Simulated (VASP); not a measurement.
# MnZn (Pm-3m) in VASP: further runs

MnZn is run at these levels: PBEsol; tasks: single point, relaxation of cell and atoms.

Everything below comes from runs of VASP 6.6.1. Logs are shortened: lines on timing, memory, paths and dates and some standing lists are left out, and cuts for length are marked.

### 1 The cell of the first run

Symmetry: Pm-3m, No. 221, cubic system. The conventional cell has a = 2.937 Å, b = 2.937 Å, c = 2.937 Å, α = 90.00°, β = 90.00°, γ = 90.00°. Mn (site symmetry m-3m) has 8 Zn at 2.54 Å and 6 Mn at 2.94 Å within 3.4 Å. Within 3.4 Å of Zn (site symmetry m-3m) lie 8 Mn at 2.54 Å and 6 Zn at 2.94 Å.

### 2 Single point, PBEsol, collinear spin, ferromagnetic start

The input, INCAR:

```
SYSTEM = MnZn
  ALGO = Normal
  EDIFF = 1E-6
  ENCUT = 520
  GGA = PS
  ISIF = 2
  ISMEAR = 0
  ISPIN = 2
  LASPH = .True.
  LCHARG = .False.
  LMAXMIX = 4
  LORBIT = 11
  LREAL = .False.
  LWAVE = .False.
  MAGMOM = 3.01 0
  NBANDS = 24
  NELM = 150
  PREC = Accurate
  SIGMA = 0.1
```

The input, KPOINTS:

```
k-points
0
Gamma
  14 14 14
  0 0 0
```

The input, POSCAR:

```
MnZn
1.0
    2.9366985211      0.0000000000      0.0000000000
    0.0000000000      2.9366985211      0.0000000000
    0.0000000000      0.0000000000      2.9366985211
Mn Zn
1 1
Direct
    0.0000000000      0.0000000000      0.0000000000
    0.5000000000      0.5000000000      0.5000000000
```

Potentials or basis: VASP PAW PBE potentials, release 64 (Mn_pv, Zn).

Command:

```console
cat potpaw_PBE.64/Mn_pv/POTCAR potpaw_PBE.64/Zn/POTCAR > POTCAR
mpirun -np 1 vasp_std > vasp.out
```

OUTCAR:

```text
SYSTEM = MnZn
   EDIFF = 1E-6
   ENCUT = 520
   GGA = PS
   ISIF = 2
   ISMEAR = 0
   ISPIN = 2
   LASPH = .True.
   LORBIT = 11
   LREAL = .False.
   NELM = 150
   PREC = Accurate

 ion  position               nearest neighbor table
   1  0.000  0.000  0.000-   2 2.54   2 2.54   2 2.54   2 2.54   2 2.54   2 2.54   2 2.54   2 2.54

   2  0.500  0.500  0.500-   1 2.54   1 2.54   1 2.54   1 2.54   1 2.54   1 2.54   1 2.54   1 2.54

  LATTYP: Found a simple cubic cell.
 ALAT       =     2.9366985211

  Lattice vectors:

 A1 = (   2.9366985211,   0.0000000000,   0.0000000000)
 A2 = (   0.0000000000,   2.9366985211,   0.0000000000)
 A3 = (   0.0000000000,   0.0000000000,   2.9366985211)

Analysis of symmetry for initial positions (statically):
=====================================================================
 Subroutine PRICEL returns:
 Original cell was already a primitive cell.

 Routine SETGRP: Setting up the symmetry group for a
 simple cubic supercell.

 Subroutine GETGRP returns: Found 48 space group operations
 (whereof 48 operations were pure point group operations)
 out of a pool of 48 trial point group operations.

The static configuration has the point symmetry O_h .

Analysis of symmetry for dynamics (positions and initial velocities):
=====================================================================
 Subroutine PRICEL returns:
 Original cell was already a primitive cell.

 Routine SETGRP: Setting up the symmetry group for a
 simple cubic supercell.

 Subroutine GETGRP returns: Found 48 space group operations
 (whereof 48 operations were pure point group operations)
 out of a pool of 48 trial point group operations.

The dynamic configuration has the point symmetry O_h .

Analysis of structural, dynamic, and magnetic symmetry:
=====================================================================
 Subroutine PRICEL returns:
 Original cell was already a primitive cell.

 Routine SETGRP: Setting up the symmetry group for a
 simple cubic supercell.

 Subroutine GETGRP returns: Found 48 space group operations
 (whereof 48 operations were pure point group operations)
 out of a pool of 48 trial point group operations.

The overall configuration has the point symmetry O_h .

 Subroutine INISYM returns: Found 48 space group operations
 (whereof 48 operations are pure point group operations),
 and found     1 'primitive' translations

----------------------------------------------------------------------------------------

                                     Primitive cell

  volume of cell :      25.3267

  direct lattice vectors                    reciprocal lattice vectors
     2.936698521  0.000000000  0.000000000     0.340518440  0.000000000  0.000000000
     0.000000000  2.936698521  0.000000000     0.000000000  0.340518440  0.000000000
     0.000000000  0.000000000  2.936698521     0.000000000  0.000000000  0.340518440

  length of vectors
     2.936698521  2.936698521  2.936698521     0.340518440  0.340518440  0.340518440

  position of ions in fractional coordinates (direct lattice)
     0.000000000  0.000000000  0.000000000
     0.500000000  0.500000000  0.500000000

  ion indices of the primitive-cell ions
   primitive index   ion index
                 1           1
                 2           2

----------------------------------------------------------------------------------------

 KPOINTS: k-points

Automatic generation of k-mesh.
 Grid dimensions read from file:
 generate k-points for:   14   14   14

 Generating k-lattice:

  Cartesian coordinates                     Fractional coordinates (reciprocal lattice)
     0.024322746  0.000000000  0.000000000     0.071428571  0.000000000  0.000000000
     0.000000000  0.024322746  0.000000000     0.000000000  0.071428571  0.000000000
     0.000000000  0.000000000  0.024322746     0.000000000  0.000000000  0.071428571

  Length of vectors
     0.024322746  0.024322746  0.024322746

  Shift w.r.t. Gamma in fractional coordinates (k-lattice)
     0.000000000  0.000000000  0.000000000

 Subroutine IBZKPT returns following result:
 ===========================================

 Found    120 irreducible k-points:

 Following reciprocal coordinates:
            Coordinates               Weight
  0.000000  0.000000  0.000000      1.000000
  0.071429  0.000000  0.000000      6.000000
  0.142857  0.000000  0.000000      6.000000
  0.214286  0.000000  0.000000      6.000000
  0.285714  0.000000  0.000000      6.000000
  0.357143  0.000000  0.000000      6.000000
[... 16 lines left out ...]
  0.285714  0.214286  0.000000     24.000000
  0.357143  0.214286  0.000000     24.000000
 [... further k-points ...]
   k-points           NKPTS =    120   k-points in BZ     NKDIM =    120   number of bands    NBANDS=     24
   number of dos      NEDOS =    301   number of ions     NIONS =      2
   total plane-waves  NPLWV =  13824
   dimension x,y,z NGX =    24 NGY =   24 NGZ =   24
   dimension x,y,z NGXF=    48 NGYF=   48 NGZF=   48
   ions per type =               1   1
   NGX,Y,Z   is equivalent  to a cutoff of  13.59, 13.59, 13.59 a.u.
   NGXF,Y,Z  is equivalent  to a cutoff of  27.17, 27.17, 27.17 a.u.
 SYSTEM =  MnZn
   PREC   = accura    normal or accurate (medium, high low for compatibility)
   ISTART =      0    job   : 0-new  1-cont  2-samecut
   ICHARG =      2    charge: 1-file 2-atom 10-const
   ISPIN  =      2    spin polarized calculation?
   LNONCOLLINEAR =      F non collinear calculations
   LSORBIT =      F    spin-orbit coupling
   LASPH  =      T    aspherical Exc in radial PAW
   ENCUT  =  520.0 eV  38.22 Ry    6.18 a.u.   5.46  5.46  5.46*2*pi/ulx,y,z
   NELM   =    150;   NELMIN=  2; NELMDL= -5     # of ELM steps
   EDIFF  = 0.1E-05   stopping-criterion for ELM
   LREAL  =      F    real-space projection
   EDIFFG = 0.1E-04   stopping-criterion for IOM
   NSW    =      0    number of steps for IOM
   IBRION =     -1    ionic relax: 0-MD 1-quasi-New 2-CG
   NFREE  =      0    steps in history (QN), initial steepest desc. (CG)
   ISIF   =      2    stress and relaxation
   ISYM   =      2    0-nonsym 1-usesym 2-fastsym
   POTIM  = 0.5000    time-step for ionic-motion
   TEBEG  =    0.0;   TEEND  =   0.0 temperature during run
   PSTRESS=    0.0 pullay stress
   NELECT =      25.0000    total number of electrons
   NUPDOWN=      -1.0000    fix difference up-down
   EMIN   =  10.00;   EMAX   =-10.00  energy-range for DOS
   EFERMI =   0.00;   METHOD = LEGACY
   ISMEAR =     0;   SIGMA  =   0.10  broadening in eV -4-tet -1-fermi 0-gaus
   EFERMI_NEDOS =   21; number of points for ismear=-14 and -15
   IALGO  =     38    algorithm
   IMIX   =      4    mixing-type and parameters
     AMIX     =   0.40;   BMIX     =  1.00
     AMIX_MAG =   1.60;   BMIX_MAG =  1.00
  volume/ion in A,a.u.               =      12.66        85.46
  Fermi-wavevector in a.u.,A,eV,Ry     =   1.630030  3.080309 36.150628  2.656996
  Thomas-Fermi vector in A             =   2.722398
   LORBIT       =     11    0 simple, 1 ext, 2 COOP (PROOUT), +10 PAW based schemes
   GGA     = PS    functional components
   LHFCALC =     F    Hartree Fock is set to
   AEXX    =    0.0000 exact exchange contribution
   IVDW    =     0    specifies the selected vdW correction
   LEPSILON=     F    determine dielectric tensor
   LRPA    =     F    only Hartree local field effects (RPA)
 spin polarized calculation
 Gauss-broadening in eV      SIGMA  =   0.10
  energy-cutoff  :      520.00
  volume of cell :       25.33
 maximum number of plane-waves:       707
 NGX is ok and might be reduce to    24
   NGX = 11   NGY = 11   NGZ = 11

 number of electron      24.9999984 magnetization       2.7753844

 Free energy of the ion-electron system (eV)
  ---------------------------------------------------
  ext. energy  EPLUGINS =         0.00000000
  ---------------------------------------------------
  free energy    TOTEN  =       -11.07123001 eV

  energy without entropy =      -11.06575492  energy(sigma->0) =      -11.06849246

 E-fermi :   6.2264     XC(G=0): -12.9101

 val. band max:        6.2131253227   @ k =   0.5000   0.1429   0.1429
 cond. band min:       6.2317589011   @ k =   0.4286   0.3571   0.0000
 fundamental gap:      0.0186335784
 Fermi energy:         6.2263697569

 spin component 1

 k-point     1 :       0.0000    0.0000    0.0000
  band No.  band energies     occupation
      1     -42.7963      1.00000
      2     -42.7963      1.00000
      3     -42.7963      1.00000
      4      -3.7535      1.00000
      5      -1.5254      1.00000
      6      -1.5254      1.00000
[... 16 lines left out ...]
     23      28.7922      0.00000
     24      33.2674      0.00000

 k-point     2 :       0.0714    0.0000    0.0000
  band No.  band energies     occupation
      1     -42.8000      1.00000
      2     -42.7960      1.00000
      3     -42.7960      1.00000
      4      -3.6578      1.00000
      5      -1.5120      1.00000
      6      -1.5021      1.00000
[... 586 lines left out ...]
 k-point    24 :       0.3571    0.2143    0.0000
  band No.  band energies     occupation
      1     -42.8528      1.00000
      2     -42.8193      1.00000
      3     -42.7892      1.00000
      4      -1.5569      1.00000
      5      -1.2869      1.00000
      6      -1.0130      1.00000
[... 16 lines left out ...]
     23      28.3314      0.00000
     24      29.4299      0.00000

 [... further k-points ...]

 spin component 2

 k-point     1 :       0.0000    0.0000    0.0000
  band No.  band energies     occupation
      1     -39.8722      1.00000
      2     -39.8722      1.00000
      3     -39.8722      1.00000
      4      -3.5440      1.00000
      5      -1.4942      1.00000
      6      -1.4942      1.00000
[... 16 lines left out ...]
     23      28.9573      0.00000
     24      33.4919      0.00000

 k-point     2 :       0.0714    0.0000    0.0000
  band No.  band energies     occupation
      1     -39.8765      1.00000
      2     -39.8719      1.00000
      3     -39.8719      1.00000
      4      -3.4484      1.00000
      5      -1.4833      1.00000
      6      -1.4717      1.00000
[... 586 lines left out ...]
 k-point    24 :       0.3571    0.2143    0.0000
  band No.  band energies     occupation
      1     -39.9376      1.00000
      2     -39.8988      1.00000
      3     -39.8640      1.00000
      4      -1.4633      1.00000
      5      -1.2311      1.00000
      6      -1.0119      1.00000
[... 16 lines left out ...]
     23      28.7821      0.00000
     24      29.7474      0.00000

 [... further k-points ...]
[... 5 lines left out ...]
  --------------------------------------------------------------------------------------
  -------------------------------------------------------------------------------------
  Total        0.0924855      0.0924855      0.0924855      0.0000000     -0.0000000     -0.0000000
  in kB        5.8506744      5.8506744      5.8506744      0.0000000     -0.0000000     -0.0000000
  external PRESSURE =       5.8506744 kB  Pullay stress =       0.0000000 kB

 VOLUME and BASIS-vectors are now :
 -----------------------------------------------------------------------------
  energy-cutoff  :      520.00
  volume of cell :       25.33
      direct lattice vectors                 reciprocal lattice vectors
     2.936698521  0.000000000  0.000000000     0.340518440  0.000000000  0.000000000
     0.000000000  2.936698521  0.000000000     0.000000000  0.340518440  0.000000000
     0.000000000  0.000000000  2.936698521     0.000000000  0.000000000  0.340518440

 POSITION                                       TOTAL-FORCE (eV/Angst)
 -----------------------------------------------------------------------------------
      0.00000      0.00000      0.00000         0.000000      0.000000      0.000000
      1.46835      1.46835      1.46835         0.000000      0.000000      0.000000
 -----------------------------------------------------------------------------------
    total drift:                                0.000000      0.000000     -0.000000

  FREE ENERGIE OF THE ION-ELECTRON SYSTEM (eV)
  ---------------------------------------------------
  free  energy   TOTEN  =       -11.0712300108 eV

  energy  without entropy=      -11.0657549178  energy(sigma->0) =      -11.06849246

 total charge

# of ion       s       p       d       tot
------------------------------------------
    1        0.301   6.272   5.106  11.678
    2        0.651   0.615   9.731  10.997
--------------------------------------------------
tot          0.951   6.887  14.837  22.675

 magnetization (x)

# of ion       s       p       d       tot
------------------------------------------
    1        0.008   0.006   2.769   2.783
    2       -0.040  -0.052   0.039  -0.053
--------------------------------------------------
tot         -0.031  -0.046   2.807   2.730
```

It took 40 s on 1 thread of Intel Xeon 6975P-C (Granite Rapids), shared host; peak memory 0.23 GiB.

What came out:

```yaml
Free_energy: -11.0712 eV
Pressure: 0.6 GPa
Net_moment: 2.78 μB per cell
Site_moments: Mn +2.78; Zn -0.05 μB
Valence_electrons_inside_the_program's_atomic_spheres: Mn 11.68; Zn 11.00
```

Levels at points of the mesh, in eV from the Fermi level:
Spin up:
```tsv
k point	band 10	band 11	band 12	band 13	band 14	band 15	band 16	band 17	band 18	band 19
(0.00, 0.00, 0.00)	-2.54	-2.54	-1.08	-1.08	-1.08	6.80	6.80	6.80	12.56	12.56
(0.50, 0.00, 0.00)	-4.89	-2.67	-2.09	-2.09	-1.17	0.22	12.60	12.60	13.10	13.73
(0.50, 0.50, 0.00)	-2.20	-1.46	-1.46	-1.42	-1.42	-0.42	3.63	4.47	13.67	15.73
(0.50, 0.50, 0.50)	-3.91	-3.91	-0.38	-0.38	3.75	5.25	5.25	5.25	6.16	6.16
```
Spin down:
| k point | band 9 | band 10 | band 11 | band 12 | band 13 | band 14 |
| --- | --- | --- | --- | --- | --- | --- |
| (0.00, 0.00, 0.00) | -6.97 | -0.68 | -0.68 | 1.78 | 1.78 | 1.78 |
| (0.50, 0.00, 0.00) | -5.08 | -4.83 | -0.68 | 0.43 | 0.43 | 1.73 |
| (0.50, 0.50, 0.00) | -3.48 | -1.27 | -1.27 | -0.43 | 1.24 | 1.24 |
| (0.50, 0.50, 0.50) | -2.31 | -2.31 | -2.31 | 2.11 | 2.11 | 3.65 |

Caveat: the PAW data sets were made with another functional, which shifts forces and pressure a little.

### 3 Relaxation of cell and atoms, PBEsol, collinear spin, ferromagnetic start

The input, INCAR:

```
SYSTEM = MnZn
ALGO = Normal
EDIFF = 1E-7
EDIFFG = -0.005
ENCUT = 600
GGA = PS
IBRION = 2
ISIF = 3
ISMEAR = 0
ISPIN = 2
LASPH = .TRUE.
LCHARG = .FALSE.
LMAXMIX = 4
LORBIT = 11
LREAL = .FALSE.
LWAVE = .FALSE.
MAGMOM = 3.01 0
NELM = 150
NSW = 100
PREC = Accurate
SIGMA = 0.1
```

The input, KPOINTS:

```
k-points
0
G
  14 14 14
  0 0 0
```

The input, POSCAR:

```
MnZn
1.0
    2.9363947110      0.0000000000      0.0000000000
    0.0000000000      2.9363947110      0.0000000000
    0.0000000000      0.0000000000      2.9363947110
Mn Zn
1 1
Direct
    0.0000000000      0.0000000000      0.0000000000
    0.5000000000      0.5000000000      0.5000000000
```

Potentials or basis: VASP PAW PBE potentials, release 64 (Mn_pv, Zn).

Command:

```console
cat potpaw_PBE.64/Mn_pv/POTCAR potpaw_PBE.64/Zn/POTCAR > POTCAR
mpirun -np 1 vasp_std > vasp.out
```

Run time: 85 s. Hardware: 1 thread of Intel Xeon 6975P-C (Granite Rapids), shared host; peak memory 0.23 GiB.

The run converged. Its results:

- Free energy: -11.0711 eV
- Relaxed volume: 12.71 Å³/atom
- Relaxed cell: a = 2.940 Å, b = 2.940 Å, c = 2.940 Å, α = 90.00°, β = 90.00°, γ = 90.00°
- Space group after relaxing (to 0.1 Å): Pm-3m (No. 221)
- Energy gained by relaxing: 0.1 meV/atom
- Ionic steps: 3
- Pressure after relaxing: 0.0 GPa
- Net moment: 2.78 μB per cell
- Site moments: Mn +2.79; Zn -0.05 μB
- Valence electrons inside the program's atomic spheres: Mn 11.67; Zn 10.99

The path:
```tsv
step	energy change (eV)	largest force (eV/Å)	pressure (GPa)	volume (Å³)
1	0.0000	0.0000	0.59	25.32
2	-0.0001	0.0000	-0.36	25.49
3	-0.0002	0.0000	0.01	25.42
```

Final structure:
```cif
data_structure
_symmetry_space_group_name_H-M 'P 1'
_symmetry_Int_Tables_number 1
_cell_length_a 2.9404
_cell_length_b 2.9404
_cell_length_c 2.9404
_cell_angle_alpha 90.000
_cell_angle_beta 90.000
_cell_angle_gamma 90.000
_cell_volume 25.42
loop_
_atom_site_label
_atom_site_type_symbol
_atom_site_fract_x
_atom_site_fract_y
_atom_site_fract_z
_atom_site_occupancy
Mn1 Mn 0.00000 0.00000 0.00000 1
Zn1 Zn 0.50000 0.50000 0.50000 1
```

Levels at points of the mesh, in eV from the Fermi level:
Spin up:
| k point | band 11 | band 12 | band 13 | band 14 | band 15 | band 16 | band 17 | band 18 |
| --- | --- | --- | --- | --- | --- | --- | --- | --- |
| (0.00, 0.00, 0.00) | -2.54 | -1.09 | -1.09 | -1.09 | 6.77 | 6.77 | 6.77 | 12.52 |
| (0.50, 0.00, 0.00) | -2.67 | -2.10 | -2.10 | -1.18 | 0.20 | 12.56 | 12.56 | 13.08 |
| (0.50, 0.50, 0.00) | -1.46 | -1.46 | -1.43 | -1.43 | -0.43 | 3.60 | 4.44 | 13.63 |
| (0.50, 0.50, 0.50) | -3.90 | -0.39 | -0.39 | 3.72 | 5.22 | 5.22 | 5.22 | 6.13 |
Spin down:
| k point | band 9 | band 10 | band 11 | band 12 | band 13 | band 14 |
| --- | --- | --- | --- | --- | --- | --- |
| (0.00, 0.00, 0.00) | -6.97 | -0.68 | -0.68 | 1.78 | 1.78 | 1.78 |
| (0.50, 0.00, 0.00) | -5.07 | -4.83 | -0.67 | 0.43 | 0.43 | 1.73 |
| (0.50, 0.50, 0.00) | -3.48 | -1.27 | -1.27 | -0.43 | 1.24 | 1.24 |
| (0.50, 0.50, 0.50) | -2.30 | -2.30 | -2.30 | 2.10 | 2.10 | 3.62 |

Caveat: the PAW data sets were made with another functional, which shifts forces and pressure a little.

(Part 1 of 2 ends here.)
